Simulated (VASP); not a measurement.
**InAs: accuracy against cost in the smearing and plane-wave cutoff**

How sensitive are energy, pressure and forces of InAs to the smearing and plane-wave cutoff? The atoms are off their equilibrium sites, so that forces can be compared too. The series runs use LDA. The smearing tried: ISMEAR = -1, SIGMA = 0.01; ISMEAR = -1, SIGMA = 0.05; ISMEAR = -1, SIGMA = 0.1; ISMEAR = -1, SIGMA = 0.2; ISMEAR = -1, SIGMA = 0.5; ISMEAR = 1, SIGMA = 0.01; ISMEAR = 1, SIGMA = 0.05; ISMEAR = 1, SIGMA = 0.1; ISMEAR = 1, SIGMA = 0.2; ISMEAR = 1, SIGMA = 0.5; ISMEAR = -5. The plane-wave cutoff tried: ENCUT = 140; ENCUT = 180; ENCUT = 220; ENCUT = 240; ENCUT = 280; ENCUT = 310; ENCUT = 380; ENCUT = 480. The atoms of the start are displaced at random from the sites of a F-43m cell.

Program: VASP 6.6.1. Level of theory: LDA; plane waves and PAW (In_d, As). Results are calculated unless marked as measured.

This is a report of a sequence of runs, with most program output left out.

The database entry behind the starting cell differs from later determinations by our own check (about 0.4 % short), so it need not match the best structure at ambient conditions.

## 1. The structure

The structure is trigonal, space group R3m (No. 160). That holds within 0.01 Å; VASP, at its tighter tolerance, finds 1 operation. The conventional cell has a = 4.268 Å, b = 4.268 Å, c = 10.455 Å, α = 90.00°, β = 90.00°, γ = 120.00°. In has 4 As at 2.60 to 2.63 Å nearest. Nearest to As lie 4 In at 2.60 to 2.63 Å. Farther neighbours are not listed. That group holds within 0.01 Å; judged at 0.001 Å it is P1 (No. 1).

Coordinates:

```cif
data_structure
_symmetry_space_group_name_H-M 'P 1'
_symmetry_Int_Tables_number 1
_cell_length_a 4.2681
_cell_length_b 4.2681
_cell_length_c 4.2681
_cell_angle_alpha 60.000
_cell_angle_beta 60.000
_cell_angle_gamma 60.000
_cell_volume 54.98
loop_
_atom_site_label
_atom_site_type_symbol
_atom_site_fract_x
_atom_site_fract_y
_atom_site_fract_z
_atom_site_occupancy
In1 In 0.00643 0.99527 0.99591 1
As2 As 0.25925 0.24706 0.24719 1
```

## 2. Smearing: ISMEAR = -1, SIGMA = 0.01

With a gap, smearing should do nothing until its tail reaches across the gap. LDA, the lowest rung, knows the local density alone.

INCAR

```
SYSTEM = InAs
PREC = Accurate
ENCUT = 400
EDIFF = 1E-06
NELM = 100
ISMEAR = -1
SIGMA = 0.01
LREAL = .FALSE.
ALGO = Normal
GGA = CA
NBANDS = 15
LORBIT = 11
LWAVE = .FALSE.
LCHARG = .FALSE.
KPAR = 2
ISIF = 2
```

POSCAR

```
InAs
1.0
    0.0000000000      3.0180000000      3.0180000000
    3.0180000000      0.0000000000      3.0180000000
    3.0180000000      3.0180000000      0.0000000000
In As
1 1
Direct
    0.0064250000     -0.0047280000     -0.0040950000
    0.2592530000      0.2470640000      0.2471870000
```

KPOINTS

```
Automatic mesh
0
Gamma
7 7 7
0 0 0
```

The projector-augmented-wave data sets are In_d and As (PBE family, release 64).

On the command line:

```bash
mpirun -np 2 vasp_std
```

It took 17 s on 2 MPI ranks of Intel Xeon 6975P-C (Granite Rapids), shared host; peak memory 0.4 GiB.

The gap is read on the k-mesh alone, so it is an upper bound where the band edges lie off the mesh. Spin-orbit coupling is off here; with elements this heavy it splits and shifts levels by tenths of an eV or more. The PAW data sets were made with PBE, though LDA sets exist; this is a small mismatch.

This step gave:

* SCF cycles: 13
* electrons: 18
* bands: 15
* irreducible k-points: 172
* symmetry operations: 1
* free energy (TOTEN): -9.062 eV
* Fermi energy: 4.292 eV
* pressure: 0.01420 GPa
* metallic: no
* valence top at k: 0, 0, 0
* conduction bottom at k: 0, 0, 0
* least direct gap at k: 0, 0, 0
* gap on the k-mesh: 0.0625 eV
* least direct gap on the k-mesh: 0.0625 eV

The series starts at -4.5312 eV an atom and 0.01 GPa, after 13 cycles in 17 s. The entropy term T·S comes to 0.01 meV an atom in size.

## 3. Smearing: ISMEAR = -1, SIGMA = 0.05

INCAR, as its differences from that of step 2:

```diff
@@ -6,3 +6,3 @@
 ISMEAR = -1
-SIGMA = 0.01
+SIGMA = 0.05
 LREAL = .FALSE.
```

POSCAR is that of step 2.

KPOINTS is that of step 2.

On the command line:

```bash
mpirun -np 2 vasp_std
```

Wall time 18 s (2 MPI ranks); peak memory 0.4 GiB.

Against the run before the energy at zero width moves by -0.02 meV an atom while the pressure stays within 0.01 GPa, after 13 cycles in 18 s. The entropy term T·S comes to 0.31 meV an atom in size.

## 4. Smearing: ISMEAR = -1, SIGMA = 0.1

INCAR, as its differences from that of step 3:

```diff
@@ -6,3 +6,3 @@
 ISMEAR = -1
-SIGMA = 0.05
+SIGMA = 0.1
 LREAL = .FALSE.
```

POSCAR is that of step 3.

KPOINTS is that of step 3.

On the command line:

```bash
mpirun -np 2 vasp_std
```

Wall time 18 s (2 MPI ranks); peak memory 0.4 GiB; 34 s of CPU time.

Against the run before the energy at zero width moves by -0.04 meV an atom while the pressure stays within 0.01 GPa, after 13 cycles in 18 s. The entropy term T·S comes to 1.09 meV an atom in size.

## 5. Smearing: ISMEAR = -1, SIGMA = 0.2

INCAR, as its differences from that of step 4:

```diff
@@ -6,3 +6,3 @@
 ISMEAR = -1
-SIGMA = 0.1
+SIGMA = 0.2
 LREAL = .FALSE.
```

POSCAR is that of step 4.

KPOINTS is that of step 4.

On the command line:

```bash
mpirun -np 2 vasp_std
```

The job ended after 18 s (2 MPI ranks; peak memory 0.41 GiB).

Against the run before the energy at zero width moves by +1.20 meV an atom and the pressure by +0.05 GPa, after 13 cycles in 18 s. The entropy term T·S comes to 7.73 meV an atom in size.

## 6. Smearing: ISMEAR = -1, SIGMA = 0.5

INCAR, as its differences from that of step 5:

```diff
@@ -6,3 +6,3 @@
 ISMEAR = -1
-SIGMA = 0.2
+SIGMA = 0.5
 LREAL = .FALSE.
```

POSCAR is that of step 5.

KPOINTS is that of step 5.

On the command line:

```bash
mpirun -np 2 vasp_std
```

Run time: 18 s. Hardware: 2 MPI ranks; peak memory 0.4 GiB.

Against the run before the energy at zero width moves by +35.65 meV an atom and the pressure by +0.81 GPa, after 13 cycles in 18 s. The entropy term T·S comes to 183.37 meV an atom in size.

## 7. Smearing: ISMEAR = 1, SIGMA = 0.01

INCAR, as its differences from that of step 6:

```diff
@@ -5,4 +5,4 @@
 NELM = 100
-ISMEAR = -1
-SIGMA = 0.5
+ISMEAR = 1
+SIGMA = 0.01
 LREAL = .FALSE.
```

POSCAR is that of step 6.

KPOINTS is that of step 6.

On the command line:

```bash
mpirun -np 2 vasp_std
```

Run time: 18 s. Hardware: 2 MPI ranks; peak memory 0.41 GiB; 34 s of CPU time.

Methfessel-Paxton smearing is not meant for a cell with a gap.

Against the first of the series the energy at zero width stays within 0.01 meV an atom and the pressure within 0.01 GPa, after 13 cycles in 18 s. The entropy term T·S comes to 0.00 meV an atom in size.

## 8. Smearing: ISMEAR = 1, SIGMA = 0.05

INCAR, as its differences from that of step 7:

```diff
@@ -6,3 +6,3 @@
 ISMEAR = 1
-SIGMA = 0.01
+SIGMA = 0.05
 LREAL = .FALSE.
```

POSCAR is that of step 7.

KPOINTS is that of step 7.

On the command line:

```bash
mpirun -np 2 vasp_std
```

Run time: 18 s. Hardware: 2 MPI ranks; peak memory 0.4 GiB.

Against the run before the energy at zero width moves by +0.01 meV an atom while the pressure stays within 0.01 GPa, after 13 cycles in 18 s. The entropy term T·S comes to 0.00 meV an atom in size.

## 9. Smearing: ISMEAR = 1, SIGMA = 0.1

INCAR, as its differences from that of step 8:

```diff
@@ -6,3 +6,3 @@
 ISMEAR = 1
-SIGMA = 0.05
+SIGMA = 0.1
 LREAL = .FALSE.
```

POSCAR is that of step 8.

KPOINTS is that of step 8.

On the command line:

```bash
mpirun -np 2 vasp_std
```

Elapsed: 18 s, on 2 MPI ranks; peak memory 0.41 GiB.

Against the run before the energy at zero width stays within 0.01 meV an atom and the pressure within 0.01 GPa, after 13 cycles in 18 s. The entropy term T·S comes to 0.06 meV an atom in size.

## 10. Smearing: ISMEAR = 1, SIGMA = 0.2

INCAR, as its differences from that of step 9:

```diff
@@ -6,3 +6,3 @@
 ISMEAR = 1
-SIGMA = 0.1
+SIGMA = 0.2
 LREAL = .FALSE.
```

POSCAR is that of step 9.

KPOINTS is that of step 9.

On the command line:

```bash
mpirun -np 2 vasp_std
```

Elapsed: 18 s, on 2 MPI ranks; peak memory 0.41 GiB; 35 s of CPU time.

Against the run before the energy at zero width moves by -0.13 meV an atom while the pressure stays within 0.01 GPa, after 13 cycles in 18 s. The entropy term T·S comes to 0.66 meV an atom in size.

## 11. Smearing: ISMEAR = 1, SIGMA = 0.5

INCAR, as its differences from that of step 10:

```diff
@@ -6,3 +6,3 @@
 ISMEAR = 1
-SIGMA = 0.2
+SIGMA = 0.5
 LREAL = .FALSE.
```

POSCAR is that of step 10.

KPOINTS is that of step 10.

On the command line:

```bash
mpirun -np 2 vasp_std
```

It took 18 s on 2 MPI ranks; peak memory 0.41 GiB; 36 s of CPU time.

Against the run before the energy at zero width moves by +0.07 meV an atom and the pressure by -0.03 GPa, after 13 cycles in 18 s. The entropy term T·S comes to 4.55 meV an atom in size.

## 12. Smearing: ISMEAR = -5

INCAR, as its differences from that of step 11:

```diff
@@ -5,4 +5,4 @@
 NELM = 100
-ISMEAR = 1
-SIGMA = 0.5
+ISMEAR = -5
+SIGMA = 0.05
 LREAL = .FALSE.
```

POSCAR is that of step 11.

KPOINTS is that of step 11.

On the command line:

```bash
mpirun -np 2 vasp_std
```

Wall time 18 s (2 MPI ranks); peak memory 0.41 GiB.

Against the first of the series the energy at zero width stays within 0.01 meV an atom and the pressure within 0.01 GPa, after 13 cycles in 18 s.

## 13. The smearing series as a table

This step: convergence of LDA results with the smearing; plane waves and PAW (VASP 6.6.1).

No new run; the numbers come from the runs before.

Differences are taken from the run with ISMEAR = -1, SIGMA = 0.01. Results of the series, by row:

```
                  setting     status  energy less the reference (meV/atom)  pressure (GPa)  largest force difference (meV/Å)  gap (eV)  SCF cycles  wall time (s)
ISMEAR = -1, SIGMA = 0.01  converged                                     0          0.0142                                 0    0.0625          13           17.4
ISMEAR = -1, SIGMA = 0.05  converged                              -0.02249         0.01459                             4.726    0.0647          13           17.6
 ISMEAR = -1, SIGMA = 0.1  converged                              -0.06591         0.01723                             5.902    0.0652          13           17.8
 ISMEAR = -1, SIGMA = 0.2  converged                                 1.134          0.0683                             5.544    0.0651          13           17.8
 ISMEAR = -1, SIGMA = 0.5  converged                                 36.78          0.8776                             1.148    0.0636          13             18
 ISMEAR = 1, SIGMA = 0.01  converged                             -0.002655         0.01419                             0.567    0.0622          13           17.6
 ISMEAR = 1, SIGMA = 0.05  converged                               0.00806          0.0142                              0.57    0.0626          13           17.8
  ISMEAR = 1, SIGMA = 0.1  converged                              0.006165         0.01408                             3.166     0.064          13             18
  ISMEAR = 1, SIGMA = 0.2  converged                                -0.122        0.009871                             4.828    0.0648          13             18
  ISMEAR = 1, SIGMA = 0.5  converged                              -0.05247        -0.01855                             4.914    0.0647          13           18.4
              ISMEAR = -5  converged                             -0.003155         0.01419                             0.715    0.0622          13             18
```

## 14. Plane-wave cutoff: ENCUT = 140

This step: LDA; plane waves and PAW (In_d, As) (VASP 6.6.1).

The basis grows with ENCUT, and energy and stress both move with it.

INCAR, as its differences from that of step 12:

```diff
@@ -2,6 +2,6 @@
 PREC = Accurate
-ENCUT = 400
+ENCUT = 140
 EDIFF = 1E-06
 NELM = 100
-ISMEAR = -5
+ISMEAR = -1
 SIGMA = 0.05
```

POSCAR is that of step 12.

KPOINTS is that of step 12.

On the command line:

```bash
mpirun -np 2 vasp_std
```

It took 3.4 s on 2 MPI ranks; peak memory 0.22 GiB.

Numbers from this step:

| Quantity | Value |
| --- | --- |
| SCF cycles | 12 |
| free energy (TOTEN) | -1.398 eV |
| energy at zero smearing | -1.397 eV |
| Fermi energy | 4.314 eV |
| pressure | -209.1 GPa |
| gap on the k-mesh | 0.06570 eV |
| least direct gap on the k-mesh | 0.06570 eV |

The series starts at -0.6987 eV an atom and -209.13 GPa, after 12 cycles in 3.4 s.

## 15. Plane-wave cutoff: ENCUT = 180

INCAR, as its differences from that of step 14:

```diff
@@ -2,3 +2,3 @@
 PREC = Accurate
-ENCUT = 140
+ENCUT = 180
 EDIFF = 1E-06
```

POSCAR is that of step 14.

KPOINTS is that of step 14.

On the command line:

```bash
mpirun -np 2 vasp_std
```

It took 7.6 s on 2 MPI ranks; peak memory 0.25 GiB.

Against the run before the energy moves by -3630.54 meV an atom and the pressure by +180.08 GPa, after 12 cycles in 7.6 s.

## 16. Plane-wave cutoff: ENCUT = 220

INCAR, as its differences from that of step 15:

```diff
@@ -2,3 +2,3 @@
 PREC = Accurate
-ENCUT = 180
+ENCUT = 220
 EDIFF = 1E-06
```

POSCAR is that of step 15.

KPOINTS is that of step 15.

On the command line:

```bash
mpirun -np 2 vasp_std
```

It took 8.4 s on 2 MPI ranks; peak memory 0.29 GiB.

Against the run before the energy moves by -193.29 meV an atom and the pressure by +26.41 GPa, after 13 cycles in 8.4 s.

## 17. Plane-wave cutoff: ENCUT = 240

INCAR, as its differences from that of step 16:

```diff
@@ -2,3 +2,3 @@
 PREC = Accurate
-ENCUT = 220
+ENCUT = 240
 EDIFF = 1E-06
```

POSCAR is that of step 16.

KPOINTS is that of step 16.

On the command line:

```bash
mpirun -np 2 vasp_std
```

Run time: 9.2 s. Hardware: 2 MPI ranks; peak memory 0.29 GiB.

Against the run before the energy moves by -7.86 meV an atom and the pressure by +2.24 GPa, after 13 cycles in 9.2 s.

## 18. Plane-wave cutoff: ENCUT = 280

INCAR, as its differences from that of step 17:

```diff
@@ -2,3 +2,3 @@
 PREC = Accurate
-ENCUT = 240
+ENCUT = 280
 EDIFF = 1E-06
```

POSCAR is that of step 17.

KPOINTS is that of step 17.

On the command line:

```bash
mpirun -np 2 vasp_std
```

Elapsed: 9.6 s, on 2 MPI ranks; peak memory 0.31 GiB; 16 s of CPU time.

Against the run before the energy moves by -0.48 meV an atom and the pressure by +0.32 GPa, after 13 cycles in 9.6 s.

## 19. Plane-wave cutoff: ENCUT = 310

INCAR, as its differences from that of step 18:

```diff
@@ -2,3 +2,3 @@
 PREC = Accurate
-ENCUT = 280
+ENCUT = 310
 EDIFF = 1E-06
```

POSCAR is that of step 18.

KPOINTS is that of step 18.

On the command line:

```bash
mpirun -np 2 vasp_std
```

It took 19 s on 2 MPI ranks; peak memory 0.35 GiB.

Against the run before the energy moves by -0.37 meV an atom and the pressure by -0.18 GPa, after 13 cycles in 19 s.

## 20. Plane-wave cutoff: ENCUT = 380

INCAR, as its differences from that of step 19:

```diff
@@ -2,3 +2,3 @@
 PREC = Accurate
-ENCUT = 310
+ENCUT = 380
 EDIFF = 1E-06
```

POSCAR is that of step 19.

KPOINTS is that of step 19.

On the command line:

```bash
mpirun -np 2 vasp_std
```

Run time: 20 s. Hardware: 2 MPI ranks; peak memory 0.39 GiB; 34 s of CPU time.

Against the run before the energy moves by +0.08 meV an atom and the pressure by +0.21 GPa, after 13 cycles in 20 s.

## 21. Plane-wave cutoff: ENCUT = 480

INCAR, as its differences from that of step 20:

```diff
@@ -2,3 +2,3 @@
 PREC = Accurate
-ENCUT = 380
+ENCUT = 480
 EDIFF = 1E-06
```

POSCAR is that of step 20.

KPOINTS is that of step 20.

On the command line:

```bash
mpirun -np 2 vasp_std
```

It took 26 s on 2 MPI ranks; peak memory 0.48 GiB.

Against the run before the energy moves by -0.45 meV an atom and the pressure by +0.07 GPa, after 13 cycles in 26 s.

## 22. The plane-wave cutoff series as a table

This step: convergence of LDA results with the cutoff; plane waves and PAW (VASP 6.6.1).

This step runs nothing: it gathers the runs above.

Differences are taken from the run with ENCUT = 480. Results of the series, by row:

```
    setting     status  energy less the reference (meV/atom)  pressure (GPa)  largest force difference (meV/Å)  gap (eV)  SCF cycles  wall time (s)
ENCUT = 140  converged                                  3833          -209.1                             6.709    0.0657          12            3.4
ENCUT = 180  converged                                 202.4          -29.05                             3.061    0.0648          12            7.6
ENCUT = 220  converged                                 9.088           -2.64                             0.802    0.0647          13            8.4
ENCUT = 240  converged                                 1.229         -0.4007                             0.824    0.0648          13            9.2
ENCUT = 280  converged                                0.7481        -0.08019                             0.905    0.0647          13            9.6
ENCUT = 310  converged                                0.3769         -0.2585                             0.547    0.0647          13             19
ENCUT = 380  converged                                0.4547        -0.04824                             0.559    0.0647          13           19.8
ENCUT = 480  converged                                     0         0.02423                                 0    0.0647          13             26
```

## 23. Outcome

| Item | Value |
| --- | --- |
| spread of the pressure over the smearing | 0.896 GPa |
| spread of the energy over the smearing | 36.9 meV/atom |
| plane-wave cutoff from which the energy stays within 10 meV/atom of the reference | ENCUT = 220 |
| plane-wave cutoff from which the energy stays within 1 meV/atom of the reference | ENCUT = 280 |
| plane-wave cutoff from which the pressure stays within 0.2 GPa of the reference | ENCUT = 380 |
| spread of the pressure over the plane-wave cutoff | 209 GPa |
| spread of the energy over the plane-wave cutoff | 3833 meV/atom |

**Reading.** The usual rule keeps the entropy term T·S under 1 meV an atom, which holds up to a width of 0.05 eV for Fermi-Dirac and 0.2 eV for first-order Methfessel-Paxton. Farthest in energy from the narrowest smearing lies ISMEAR = -1, SIGMA = 0.5 (+36.8 meV an atom, +0.86 GPa, 1.1 meV/Å in forces). Methfessel-Paxton smearing is made for metals and can give negative occupations at band edges. From ENCUT = 280 on, the energy stays within 1 meV an atom of the reference, at 37 % of its time. The pressure holds within 0.2 GPa from ENCUT = 380 on. These cutoffs are 0.6 to 2 times the default of the data sets, about 240 eV; at the default the run is off by +1.2 meV an atom, -0.42 GPa, 0.8 meV/Å in forces, and at 1.3 times by +0.4 meV an atom, -0.28 GPa, 0.5 meV/Å in forces. Energy differences between like cells converge faster than these totals. Differences are taken from the run with ENCUT = 480, which is itself not the exact limit. The runs at ENCUT = 140; ENCUT = 180; ENCUT = 220 are over 30 meV an atom or 2 GPa off and describe the material poorly.

[Lines on the potential files, build, host, timing and source positions are cut from VASP's logs without a mark.]

[Logs are printed without paths, hosts, clocks, repeated set-up lines and the standing remarks that a program may print on its own settings, such as how far it seeks lower states.]

[Hosts, paths, dates, database ids (printed as entryN), source tags and the programs' standing remarks are cut or masked in the printed files.]

[A measured line is paired with the nearest computed mode of its activity, which favours agreement.]

[In band tables of VASP the shares of atoms and orbitals are scaled to a sum of 1 inside the atoms' spheres.]
